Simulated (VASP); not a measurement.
# RbEuCl3 (Pm-3m) in VASP: a series of runs, part 2 of 2

VASP 6.6.1. The steps go on from the part before.

## 4. Single point, LDA+U, collinear spin, ferromagnetic start

Input file INCAR:

```
SYSTEM = RbEuCl3
  ALGO = Normal
  EDIFF = 1E-6
  ENCUT = 600
  GGA = CA
  GGA_COMPAT = .False.
  ISIF = 2
  ISMEAR = -1
  ISPIN = 2
  LASPH = .True.
  LCHARG = .False.
  LDAU = .True.
  LDAUJ = 0 0 0
  LDAUL = -1 3 -1
  LDAUPRINT = 1
  LDAUTYPE = 2
  LDAUU = 0 5 0
  LMAXMIX = 6
  LORBIT = 11
  LREAL = .False.
  LWAVE = .False.
  MAGMOM = 0 9.1 0 0 0
  NBANDS = 36
  NELM = 200
  PREC = Accurate
  SIGMA = 0.1
```

Input file KPOINTS:

```
k-points
0
Gamma
  4 4 4
  0 0 0
```

Input file POSCAR:

```
RbEuCl3
1.0
    5.6558250000      0.0000000000      0.0000000000
    0.0000000000      5.6558250000      0.0000000000
    0.0000000000      0.0000000000      5.6558250000
Rb Eu Cl
1 1 3
Direct
    0.5000000000      0.5000000000      0.5000000000
    0.0000000000      0.0000000000      0.0000000000
    0.5000000000      0.0000000000      0.0000000000
    0.0000000000      0.0000000000      0.5000000000
    0.0000000000      0.5000000000      0.0000000000
```

Potentials or basis: VASP PAW PBE potentials, release 64 (Rb_sv, Eu, Cl).

The run is started by

```bash
cat potpaw_PBE.64/Rb_sv/POTCAR potpaw_PBE.64/Eu/POTCAR potpaw_PBE.64/Cl/POTCAR > POTCAR
mpirun -np 1 vasp_std > vasp.out
```

OUTCAR:

```text
SYSTEM = RbEuCl3
   EDIFF = 1E-6
   ENCUT = 600
   GGA = CA
   ISIF = 2
   ISMEAR = -1
   ISPIN = 2
   LASPH = .True.
   LORBIT = 11
   LREAL = .False.
   NELM = 200
   PREC = Accurate

 ion  position               nearest neighbor table
   1  0.500  0.500  0.500-   3 4.00   4 4.00   5 4.00   3 4.00   5 4.00   3 4.00   4 4.00   3 4.00
                             4 4.00   5 4.00   5 4.00   4 4.00
   2  0.000  0.000  0.000-   3 2.83   4 2.83   5 2.83   4 2.83   5 2.83   3 2.83
   3  0.500  0.000  0.000-   2 2.83   2 2.83   1 4.00   1 4.00   1 4.00   1 4.00
   4  0.000  0.000  0.500-   2 2.83   2 2.83   1 4.00   1 4.00   1 4.00   1 4.00
   5  0.000  0.500  0.000-   2 2.83   2 2.83   1 4.00   1 4.00   1 4.00   1 4.00

  LATTYP: Found a simple cubic cell.
 ALAT       =     5.6558250000

  Lattice vectors:

 A1 = (   5.6558250000,   0.0000000000,   0.0000000000)
[... 1005 lines left out ...]
  -------------------------------------------------------------------------------------
  Total       -2.5242189     -2.5242189     -2.5242189      0.0000000     -0.0000000      0.0000000
  in kB      -22.3537146    -22.3537146    -22.3537146      0.0000000     -0.0000000      0.0000000
  external PRESSURE =     -22.3537146 kB  Pullay stress =       0.0000000 kB

 VOLUME and BASIS-vectors are now :
 -----------------------------------------------------------------------------
  energy-cutoff  :      600.00
  volume of cell :      180.92
      direct lattice vectors                 reciprocal lattice vectors
     5.655825000  0.000000000  0.000000000     0.176808865  0.000000000  0.000000000
     0.000000000  5.655825000  0.000000000     0.000000000  0.176808865  0.000000000
     0.000000000  0.000000000  5.655825000     0.000000000  0.000000000  0.176808865

 POSITION                                       TOTAL-FORCE (eV/Angst)
 -----------------------------------------------------------------------------------
      2.82791      2.82791      2.82791         0.000000      0.000000      0.000000
      0.00000      0.00000      0.00000         0.000000      0.000000      0.000000
      2.82791      0.00000      0.00000         0.000000      0.000000      0.000000
      0.00000      0.00000      2.82791         0.000000      0.000000      0.000000
      0.00000      2.82791      0.00000         0.000000      0.000000      0.000000
 -----------------------------------------------------------------------------------
    total drift:                               -0.000000     -0.000000      0.000000

  FREE ENERGIE OF THE ION-ELECTRON SYSTEM (eV)
  ---------------------------------------------------
  free  energy   TOTEN  =       -29.5174170479 eV

  energy  without entropy=      -29.5171510588  energy(sigma->0) =      -29.51728405

 total charge

# of ion       s       p       d       f       tot
--------------------------------------------------
    1        1.926   5.360   0.006   0.000   7.292
    2        2.019   5.732   0.230   6.851  14.832
    3        1.575   3.504   0.000   0.000   5.079
    4        1.575   3.504   0.000   0.000   5.079
    5        1.575   3.504   0.000   0.000   5.079
--------------------------------------------------
tot          8.669  21.603   0.236   6.851  37.359

 magnetization (x)

# of ion       s       p       d       f       tot
--------------------------------------------------
    1        0.000   0.000   0.000   0.000   0.000
    2       -0.011  -0.092   0.028   6.823   6.748
    3       -0.001  -0.014   0.000   0.000  -0.015
    4       -0.001  -0.014   0.000   0.000  -0.015
    5       -0.001  -0.014   0.000   0.000  -0.015
--------------------------------------------------
tot         -0.014  -0.134   0.028   6.823   6.702
```

Wall time 2.3 min (1 thread of AMD EPYC 9R45 (Zen 5), shared host); peak memory 0.34 GiB.

What came out:

```yaml
Free_energy: -29.5174 eV
Pressure: -2.2 GPa
Band_gap_on_the_k_mesh: 1.45 eV
Net_moment: 7.00 μB per cell
Site_moments: Rb +0.00; Eu +6.75; Cl -0.01 μB
Valence_electrons_inside_the_program's_atomic_spheres: Rb 7.29; Eu 14.83; Cl 5.08
```

Eigenvalues of the final occupation matrices:
| site | spin | trace | eigenvalues |
| --- | --- | --- | --- |
| site 2 f | 1 | 6.84 | 0.98 0.98 0.98 0.98 0.98 0.98 0.98 |
| site 2 f | 2 | 0.01 | 0.00 0.00 0.00 0.00 0.00 0.00 0.00 |

Caveat: the PAW data sets were made with another functional, which shifts forces and pressure a little; spin-orbit coupling is left out, which moves the levels of the heavy elements; a cell with one magnetic atom can't hold antiferromagnetic order, which such compounds often take.

## 5. The runs side by side

```csv
U,gap on the mesh (eV),pressure (GPa),moment (μB)
Eu f U = 1.0 eV,0.27,-2.6,6.98
Eu f U = 3.0 eV,0.78,-2.4,7.00
Eu f U = 5.0 eV,1.45,-2.2,7.00
```

Alike in all rows: task single point; level LDA+U; potentials or basis VASP PAW PBE potentials, release 64 (Rb_sv, Eu, Cl); spin collinear, ferromagnetic start; cell as given; k mesh 4 × 4 × 4; cutoff (eV) 600; smearing fermi-dirac 0.1 eV.

Caveats: the PAW data sets were made with another functional, which shifts forces and pressure a little; spin-orbit coupling is left out, which moves the levels of the heavy elements; a cell with one magnetic atom can't hold antiferromagnetic order, which such compounds often take; the smearing spreads over this small gap (at least some runs).

Total energies depend on the potentials used, so only differences within one code and one set of settings carry meaning.
